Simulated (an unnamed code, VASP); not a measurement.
## AgO: VASP beside the unnamed code

Wanted: the spread between two codes on one cell, functional and k mesh. The cell is taken from a series of runs on this material, whose earlier steps may have relaxed, scaled, displaced or heated it; both programs get it as it stands.

Program: the unnamed code. Level of theory: plane waves, with VASP 6.6.1 beside it; PBE. Results are calculated unless marked as measured.

## (1) Set-up

Symmetry: F-43m, No. 216, cubic system. Conventional cell: a = 5.039 Å, b = 5.039 Å, c = 5.039 Å, α = 90.00°, β = 90.00°, γ = 90.00°. Ag has 4 O at 2.18 Å nearest. Nearest to O lie 4 Ag at 2.18 Å. Farther neighbours and most contacts between anions are not listed.

Structure file:

```xyz
2
Lattice="0.0000 2.5196 2.5196 2.5196 0.0000 2.5196 2.5196 2.5196 0.0000" Properties=species:S:1:pos:R:3 pbc="T T T"
Ag    0.0000    0.0000    0.0000
O     1.2598    1.2598    1.2598
```

## (2) VASP: relaxation of cell and atoms, PBE, pair 1

The relaxed volume is the usual yardstick between codes: in a stiff, nearly cubic crystal its relative difference is about their pressure difference at one cell divided by the bulk modulus.

Lines of VASP's logs that name or quote its potential files are left out.

Contents of INCAR:

```
SYSTEM = AgO
PREC = Accurate
ENCUT = 600
EDIFF = 1E-07
NELM = 120
ISMEAR = 0
SIGMA = 0.1
LREAL = .FALSE.
ALGO = Normal
GGA = PE
NBANDS = 14
LASPH = .TRUE.
LORBIT = 11
LWAVE = .FALSE.
LCHARG = .FALSE.
ISIF = 3
IBRION = 2
NSW = 80
EDIFFG = -0.005
GGA_COMPAT = .FALSE.
NELMIN = 4
KPAR = 2
```

Contents of POSCAR:

```
AgO
1.0
    0.0000000000      2.5196300000      2.5196300000
    2.5196300000      0.0000000000      2.5196300000
    2.5196300000      2.5196300000      0.0000000000
Ag O
1 1
Direct
    0.0000000000      0.0000000000      0.0000000000
    0.2500000000      0.2500000000      0.2500000000
```

Contents of KPOINTS:

```
Automatic mesh
0
Gamma
14 14 14
0 0 0
```

PAW data sets: Ag and O (PBE family, release 64).

Command:

```bash
> mpirun -np 2 vasp_std
```

Numbers of over 12 decimals in the logs are rounded to 6 here.

The program printed:

```text
[banner, memory and clock lines left out]
running    2 mpi-ranks, on    1 nodes
 distrk:  each k-point on    1 cores,    2 groups
 distr:  one band on    1 cores,    1 groups

 POSCAR found type information on POSCAR AgO
 POSCAR found :  2 types and       2 ions
 LDA part: xc-table for (Slater+PW92), standard interpolation
 POSCAR, INCAR and KPOINTS ok, starting setup
 FFT: planning ... GRIDC
 FFT: planning ... GRID_SOFT
 FFT: planning ... GRID
 WAVECAR not read
 entering main loop
       N       E                     dE             d eps       ncg     rms          rms(c)
DAV:   1     0.101786168694E+03    0.10179E+03   -0.91920E+03  2920   0.124E+03
DAV:   2    -0.578458262244E+01   -0.10757E+03   -0.98687E+02  3422   0.274E+02
DAV:   3    -0.938592311221E+01   -0.36013E+01   -0.35732E+01  3236   0.531E+01
DAV:   4    -0.940219370514E+01   -0.16271E-01   -0.16268E-01  3170   0.385E+00
DAV:   5    -0.940231627085E+01   -0.12257E-03   -0.12257E-03  3278   0.342E-01    0.120E+01
DAV:   6    -0.790797129941E+01    0.14943E+01   -0.11572E+01  2912   0.431E+01    0.113E+01
DAV:   7    -0.730404472565E+01    0.60393E+00   -0.19186E+00  2912   0.194E+01    0.546E+00
DAV:   8    -0.730785449576E+01   -0.38098E-02   -0.36723E-01  2936   0.548E+00    0.875E-01
DAV:   9    -0.729921960705E+01    0.86349E-02   -0.13554E-02  2966   0.133E+00    0.320E-01
DAV:  10    -0.729860940299E+01    0.61020E-03   -0.46577E-03  2936   0.631E-01    0.117E-01
DAV:  11    -0.729868136586E+01   -0.71963E-04   -0.57116E-04  3050   0.313E-01    0.922E-02
DAV:  12    -0.729863053010E+01    0.50836E-04   -0.21188E-04  2978   0.216E-01    0.111E-02
DAV:  13    -0.729863052503E+01    0.50702E-08   -0.69810E-06  3020   0.298E-02    0.289E-03
DAV:  14    -0.729863068749E+01   -0.16246E-06   -0.40537E-07  3074   0.607E-03    0.143E-03
DAV:  15    -0.729863065318E+01    0.34307E-07   -0.51510E-08  2242   0.237E-03
   1 F= -.72986307E+01 E0= -.72921642E+01  d E =-.729863E+01
 curvature:   0.00 expect dE= 0.000E+00 dE for cont linesearch  0.000E+00
 trial: gam= 0.00000 g(F)=  0.108E-47 g(S)=  0.125E-03 ort = 0.000E+00 (trialstep = 0.100E+01)
 search vector abs. value=  0.125E-03
 bond charge predicted
       N       E                     dE             d eps       ncg     rms          rms(c)
DAV:   1    -0.730033767043E+01   -0.17070E-02   -0.26340E-02  2912   0.184E+00    0.274E-01
DAV:   2    -0.729874548681E+01    0.15922E-02   -0.37718E-03  2912   0.719E-01    0.112E-01
DAV:   3    -0.729868365704E+01    0.61830E-04   -0.15216E-04  2948   0.124E-01    0.771E-02
DAV:   4    -0.729867360009E+01    0.10057E-04   -0.16895E-05  2966   0.504E-02    0.227E-02
DAV:   5    -0.729867075652E+01    0.28436E-05   -0.50858E-06  3086   0.311E-02    0.276E-03
DAV:   6    -0.729867071935E+01    0.37169E-07   -0.73210E-07  2912   0.789E-03
   2 F= -.72986707E+01 E0= -.72921762E+01  d E =-.400662E-04
 trial-energy change:   -0.000040  1 .order   -0.000044   -0.000125    0.000038
 step:   0.7422(harm=  0.7676)  dis= 0.00000  next Energy=    -7.298676 (dE=-0.450E-04)
 bond charge predicted
       N       E                     dE             d eps       ncg     rms          rms(c)
DAV:   1    -0.729878668922E+01   -0.11593E-03   -0.17510E-03  2912   0.476E-01    0.708E-02
DAV:   2    -0.729867864668E+01    0.10804E-03   -0.25335E-04  2912   0.186E-01    0.287E-02
DAV:   3    -0.729867529367E+01    0.33530E-05   -0.99630E-06  2954   0.316E-02    0.197E-02
DAV:   4    -0.729867569669E+01   -0.40302E-06   -0.11225E-06  2966   0.132E-02    0.607E-03
DAV:   5    -0.729867589800E+01   -0.20131E-06   -0.35946E-07  2978   0.827E-03    0.716E-04
DAV:   6    -0.729867590757E+01   -0.95652E-08   -0.46442E-08  1456   0.202E-03
   3 F= -.72986759E+01 E0= -.72921887E+01  d E =-.452544E-04
 curvature:  -0.38 expect dE=-0.450E-08 dE for cont linesearch -0.450E-08
 trial: gam=-0.00964 g(F)=  0.122E-47 g(S)=  0.119E-07 ort = 0.122E-05 (trialstep = 0.948E+00)
 search vector abs. value=  0.101E-09
 reached required accuracy - stopping structural energy minimisation
```

From OUTCAR (step 2):

```text
ion  position               nearest neighbor table
   1  0.000  0.000  0.000-   2 2.18   2 2.18   2 2.18   2 2.18
   2  0.250  0.250  0.250-   1 2.18   1 2.18   1 2.18   1 2.18

  LATTYP: Found a face centered cubic cell.
 ALAT       =     5.0392600000

 Subroutine GETGRP returns: Found 24 space group operations
 (whereof 24 operations were pure point group operations)

The static configuration has the point symmetry T_d .

 Found    104 irreducible k-points:

   k-points           NKPTS =    104   k-points in BZ     NKDIM =    104   number of bands    NBANDS=     14

   dimension x,y,z NGX =    28 NGY =   28 NGZ =   28
   dimension x,y,z NGXF=    56 NGYF=   56 NGZF=   56

   ENCUT  =  600.0 eV  44.10 Ry    6.64 a.u.   7.12  7.12  7.12*2*pi/ulx,y,z

   NELECT =      17.0000    total number of electrons

 k-points in reciprocal lattice and weights: Automatic mesh
   0.00000000  0.00000000  0.00000000       0.000
   0.07142857  0.00000000  0.00000000       0.003
   0.14285714  0.00000000  0.00000000       0.003
   0.21428571  0.00000000  0.00000000       0.003
   0.28571429  0.00000000  0.00000000       0.003
   0.35714286  0.00000000  0.00000000       0.003
   0.42857143  0.00000000  0.00000000       0.003
   0.50000000  0.00000000  0.00000000       0.001
   0.07142857  0.07142857  0.00000000       0.002
[...]
-0.28571429  0.42857143  0.21428571       0.009
  -0.28571429  0.50000000  0.21428571       0.004

 average (electrostatic) potential at core
       1 -74.6935       2 -71.7911

 E-fermi :   3.2606

 k-point     1 :       0.0000    0.0000    0.0000
  band No.  band energies     occupation
    ...
      2      -1.7716      2.00000
      3      -1.7716      2.00000
      4      -1.7716      2.00000
      5       0.4135      2.00000
      6       0.4135      2.00000
      7       3.7577      0.00000
      8       4.0106      0.00000
      9       4.0106      0.00000
     10       4.0106      0.00000
     11      16.7904      0.00000
    ...

 k-point     2 :       0.0714    0.0000    0.0000
  band No.  band energies     occupation
    ...
      2      -1.7809      2.00000
      3      -1.7508      2.00000
      4      -1.7508      2.00000
      5       0.4082      2.00000
      6       0.4082      2.00000
      7       3.5409      0.00007
      8       3.9822      0.00000
      9       3.9822      0.00000
     10       4.2806      0.00000
     11      16.2399      0.00000
    ...

 k-point     3 :       0.1429    0.0000    0.0000
  band No.  band energies     occupation
    ...
      3      -1.6939      2.00000
      4      -1.6939      2.00000
      5       0.3984      2.00000
      6       0.3984      2.00000
      7       3.1659      1.81971
      8       3.8986      0.00000
      9       3.8986      0.00000
     10       4.8009      0.00000
     11      15.0503      0.00000
     12      16.8949      0.00000
    ...

  Total        0.0004050      0.0004050      0.0004050      0.0000000      0.0000000     -0.0000000
  in kB        0.0202380      0.0202380      0.0202380      0.0000000      0.0000000     -0.0000000
  external PRESSURE =       0.0202380 kB  Pullay stress =       0.0000000 kB

  energy-cutoff  :      600.00
  volume of cell :       32.06
      direct lattice vectors                 reciprocal lattice vectors
     0.000000000  2.521506903  2.521506903    -0.198294123  0.198294123  0.198294123
     2.521506903  0.000000000  2.521506903     0.198294123 -0.198294123  0.198294123
     2.521506903  2.521506903  0.000000000     0.198294123  0.198294123 -0.198294123

 POSITION                                       TOTAL-FORCE (eV/Angst)
 -----------------------------------------------------------------------------------
      0.00000      0.00000      0.00000         0.000000      0.000000      0.000000
      1.26075      1.26075      1.26075        -0.000000     -0.000000     -0.000000
 -----------------------------------------------------------------------------------
    total drift:                                0.000000      0.000000      0.000000

  FREE ENERGIE OF THE ION-ELECTRON SYSTEM (eV)
  ---------------------------------------------------
  free  energy   TOTEN  =        -7.2986759076 eV

  energy  without entropy=       -7.2857014081  energy(sigma->0) =       -7.29218866

 reached required accuracy - stopping structural energy minimisation

 total charge
# of ion       s       p       d       tot
------------------------------------------
    1        0.303   0.291   9.109   9.703
    2        1.576   3.274   0.000   4.849
--------------------------------------------------
tot          1.879   3.565   9.109  14.552

[... 3 further parts left out ...]
```

## (3) the unnamed code: relaxation of cell and atoms, PBE, pair 1

The unnamed code runs on its NC files.

The same cell, functional, mesh and smearing now go to the unnamed code, which takes its cutoff from its data sets.

Contents of input.yaml:

```yaml
crystal:
  lattice:
    - [0.0, 2.5196295309, 2.5196295309]
    - [2.5196295309, 0.0, 2.5196295309]
    - [2.5196295309, 2.5196295309, 0.0]
  atoms:
    - { symbol: Ag, position: [0.0, 0.0, 0.0] }
    - { symbol: O, position: [0.25, 0.25, 0.25] }
kpoints:
  mp_grid: { grid: [14, 14, 14] }
hamiltonian:
  xc: pbe
  pseudopotentials: { kind: nc }
scf:
  occupations: { method: gaussian, width: 0.1 }
output:
  forces: true
  stress: true
  eigenvalues: true
relax:
  adjacent_minimum: "off"
  f_tol: 0.005
  max_steps: 80
  cell: { stress_tol: 0.05 }
```

Command:

```bash
> dft run input.yaml --threads 4 --pin off --max-ram 7168MiB --backend cpu --events-out ev --progress --plain --runs-dir out
```

The program printed:

```text
Engine: dft, aarch64-unknown-linux-gnu
Pseudopotentials: kind: nc
Pseudopotential: Ag, nc, valence charge 19, recommended cutoff 960 eV (normal), Ag.nc.paw
Pseudopotential: O, nc, valence charge 6, recommended cutoff 1240 eV (normal), O.nc.paw
Functional definition: PBE
  parameter kappa = 0.804
  parameter beta = 0.066725
  exchange = pbe_x(kappa = kappa, mu = beta*pi^2/3)
  correlation = pbe_c(beta = beta)
Crystal: 2 atoms, lattice volume = 31.992 Å³
Basis set: ecut = 1240 eV, 3143 PW (Γ), exchange–correlation on 90×90×90 points (8 copies of the dense FFT grid, shifted against one another)
Bands: 17, of which v1, the nominal top of the filled ones, is band 13 counted from 1 (12 counted from 0)
Symmetry: 24 space group operations
Space group: F-43m (ITA 216), of the structure as read, at distance tolerance 3.2e-5 Å
k-points: 104 of 2744 (time reversal used)
Non-local potential: Ag, projectors of the file, l = 0: 2, l = 1: 2, l = 2: 2, l = 3: 1
Non-local potential: O, projectors of the file, l = 0: 2, l = 1: 2, l = 2: 1
Initial density: superposition of atomic densities (chi_scale 0.1, normalization cell, long waves kept (reshape's long-wave potential 0.00 eV rms))
Initial wavefunctions: pseudopotential atomic-orbital guess
Functional: x = pbe(κ = 0.804, μ = 0.219515), c = pbe(β = 0.066725)
SCF iter   1: F=—  HF=-4676.558335 eV  |F-HF|=—  |Δ(HF+E_count)|=         —  Δρ=7.16e-2  dr2=1.14e0  ethr=3.10e-3  ⟨swp⟩=6.0  Hψ=8878  notcnv=0
preconditioner: auto → LDOS  [metal: Δε(μ)=0.027 eV  Ē_g=13.205 eV  σ=0.100 eV  W_gap=0.15  n_scr=14 (ndim 8)  ℏωp=27.1 eV  f_vac=0.060  D(μ)=2.45/eV (n_scr^D=26)  β→1.0]
SCF iter   2: F=—  HF=-4676.409663 eV  |F-HF|=—  |Δ(HF+E_count)|=   1.49e-1  Δρ=3.57e-2  dr2=4.01e-1  ethr=3.10e-3  ⟨swp⟩=2.0  Hψ=3035  notcnv=0  defer=19
SCF iter   3: F=—  HF=-4676.349333 eV  |F-HF|=—  |Δ(HF+E_count)|=   6.03e-2  Δρ=1.24e-2  dr2=6.18e-2  ethr=1.60e-3  ⟨swp⟩=2.0  Hψ=2184  notcnv=0  defer=19
SCF iter   4: F=—  HF=-4676.338729 eV  |F-HF|=—  |Δ(HF+E_count)|=   1.06e-2  Δρ=8.26e-4  dr2=1.37e-4  ethr=2.47e-4  ⟨swp⟩=2.1  Hψ=2948  notcnv=0  defer=19
SCF iter   5: F=—  HF=-4676.339004 eV  |F-HF|=—  |Δ(HF+E_count)|=   2.74e-4  Δρ=3.40e-4  dr2=2.32e-5  ethr=5.47e-7  ⟨swp⟩=2.1  Hψ=2777  notcnv=0  defer=19
SCF iter   6: F=—  HF=-4676.339124 eV  |F-HF|=—  |Δ(HF+E_count)|=   1.21e-4  Δρ=8.70e-5  dr2=1.47e-6  ethr=9.26e-8  ⟨swp⟩=2.0  Hψ=2949  notcnv=0  defer=19
SCF iter   7: F=-4676.339124 eV  HF=-4676.339124 eV  |F-HF|=3.46e-8  |Δ(HF+E_count)|=   2.97e-7  Δρ=1.42e-5  dr2=4.25e-8  ethr=4.00e-10  ⟨swp⟩=6.7  Hψ=8609  notcnv=0
SCF 1 converged in 7 iterations: F = -4676.339124 eV  dr2 = 4.25e-8
relax step   1: F+E_penalty+E_count = -4676.33912401 eV  Δ(F+E_penalty+E_count) = +0.000e0 eV  max|allowed force component| = 5.135e-16 eV/Å  Δτ_max = 0.0000 Å  P = +0.439 GPa  Ω = 31.992 Å³  (7 SCF iters, dr2 threshold 1.00e-7 eV, accepted)
[...]
relax step   2: F+E_penalty+E_count = -4676.33929845 eV  Δ(F+E_penalty+E_count) = -1.744e-4 eV  max|allowed force component| = 2.429e-16 eV/Å  Δτ_max = 0.0000 Å  P = +0.096 GPa  Ω = 32.112 Å³  energy of the carried Pulay correction = -2.454e-5 eV  (4 SCF iters, dr2 threshold 2.00e-7 eV, accepted)
[...]
relax step   3: F+E_penalty+E_count = -4676.33930174 eV  Δ(F+E_penalty+E_count) = -3.294e-6 eV  max|allowed force component| = 2.035e-16 eV/Å  Δτ_max = 0.0000 Å  P = +0.001 GPa  Ω = 32.145 Å³  energy of the carried Pulay correction = -3.141e-5 eV  (4 SCF iters, dr2 threshold 2.30e-8 eV, accepted)
[...]
relax step   4: F+E_penalty+E_count = -4676.33933695 eV  Δ(F+E_penalty+E_count) = -3.520e-5 eV  max|allowed force component| = 2.544e-16 eV/Å  Δτ_max = 0.0000 Å  P = +0.006 GPa  Ω = 32.145 Å³  stress off target by 5.78e-3 GPa  SCF on the basis re-selected at this cell (its energy is not comparable with the rows above)  (3 SCF iters)
basis re-selected at this cell: Δ(F+E_penalty+E_count) = -3.520e-5 eV, ΔP = +0.005 GPa vs the last step (what re-selecting the basis moved, of the pressure what is left beyond the Pulay correction that the steps carried, after the strain that the cell walked since its last selection, with what the two solves' SCF thresholds leave and, on support functions, any second-order correction that the steps lacked; it is no m [...]
SCF converged after 3 iterations
Free energy (F): -4676.339337 eV
Harris-Foulkes:  -4676.339337 eV  (|F-HF|=4.55e-12)
Internal energy: -4676.326310 eV  (E = F + TS)
E sigma→0 (E₀):  -4676.332823 eV
Entropy (-TS):   -0.013027 eV (-6.514 meV/atom)
Fermi energy:    8.758713 eV
--- Per-component energies (eV) ---
  E_band       = -365.403654
  E_kinetic    = 1725.214678
  E_local      = -4041.557924  (includes V_loc(G=0)·N_el)
  E_nonlocal   = -97.589848
  E_hartree    = 1350.856926
  E_xc         = -755.977631
  E_vxc        = -653.184394  (∫ρ·V_xc dr)
  E_ewald      = -2857.272511
  E_smearing   = -0.013027  (= −TS)
  E_closure    = 0.000000  (closes the sum)
  Σ components = -4676.339337   (vs F -4676.339337, Δ=0.00e0)
--- Forces (eV/Å), atoms counted from 1 ---
  atom   1  Ag     0.00000000    -0.00000000    -0.00000000
  atom   2  O     -0.00000000    -0.00000000    -0.00000000
  max |Σ_I F_I| component: 6.75e-16 eV/Å
--- Stress (GPa, compression-positive) ---
        0.005780       0.000000       0.000000
        0.000000       0.005780      -0.000000
        0.000000      -0.000000       0.005780
  P = ⅓ Tr σ = 0.0058 GPa (0.058 kbar)
--- Band table (eV; the first three rows and the last of 104) ---
  k-point 0: bands = [... 9 lower, 5.9342, 9.2419, 9.5054, 9.5054, 9.5054, 22.2644, 22.2644, 22.2644]
  k-point 1: bands = [... 9 lower, 5.9289, 9.0331, 9.4771, 9.4771, 9.7678, 21.7130, 22.2978, 22.2978]
  k-point 2: bands = [... 9 lower, 5.9190, 8.6632, 9.3940, 9.3940, 10.2841, 20.5227, 22.3686, 22.3686]
  k-point 103: bands = [... 9 lower, 6.4338, 6.5886, 6.8226, 8.1512, 16.1430, 17.0277, 18.7431, 19.2401]
--- Relaxed structure (3 steps of the walk, 3 accepted, 1 SCFs on fresh bases) ---
  F+E_penalty+E_count = -4676.33933695 eV   max|allowed force component| = 2.544e-16 eV/Å   (the final SCF, on the basis selected at the relaxed cell)
  cell:  # Å, volume = 32.1450 Å³
    - [0.0, 2.523643, 2.523643]
    - [2.523643, 0, 2.523643]
    - [2.523643, 2.523643, 0]
  atoms:
    - { symbol: Ag, position: [0, 0, 0] }
    - { symbol: O, position: [0.25, 0.25, 0.25] }
```

Elapsed: 19 s, on 4 threads of Arm Neoverse V2, shared host.

Reading the cycles: dr2 is the Hartree energy of the density residual (eV), the measure of convergence; HF is the Harris–Foulkes estimate of the energy, which meets the free energy F at convergence.

## (4) Side by side

Known differences besides the potentials themselves: the data sets hold 25 valence electrons in the unnamed code (on its NC files) and 17 in VASP; the cutoff is 1240 eV in the unnamed code and 600 eV in VASP; the unnamed code adds a Pulay correction to the stress that steers its cell, VASP none. Total energies have different zeros and are not compared.

The two programs side by side:

| quantity | unnamed code | VASP | difference |
| --- | --- | --- | --- |
| volume (Å³) | 32.15 | 32.06 | +0.25 % |
| edge a after relaxation, in the typed setting (Å) | 3.569 | 3.566 | +0.09 % |

[end of part 1 of 2]

[Lines on the potential files, build, host, timing and source positions are cut from VASP's logs without a mark.]

[Logs are printed without paths, hosts, clocks, repeated set-up lines and the standing remarks that a program may print on its own settings, such as how far it seeks lower states.]

[Hosts, paths, dates, database ids (printed as entryN), source tags and the programs' standing remarks are cut or masked in the printed files.]

[VASP runs that did not converge can be left out without a line of their own.]
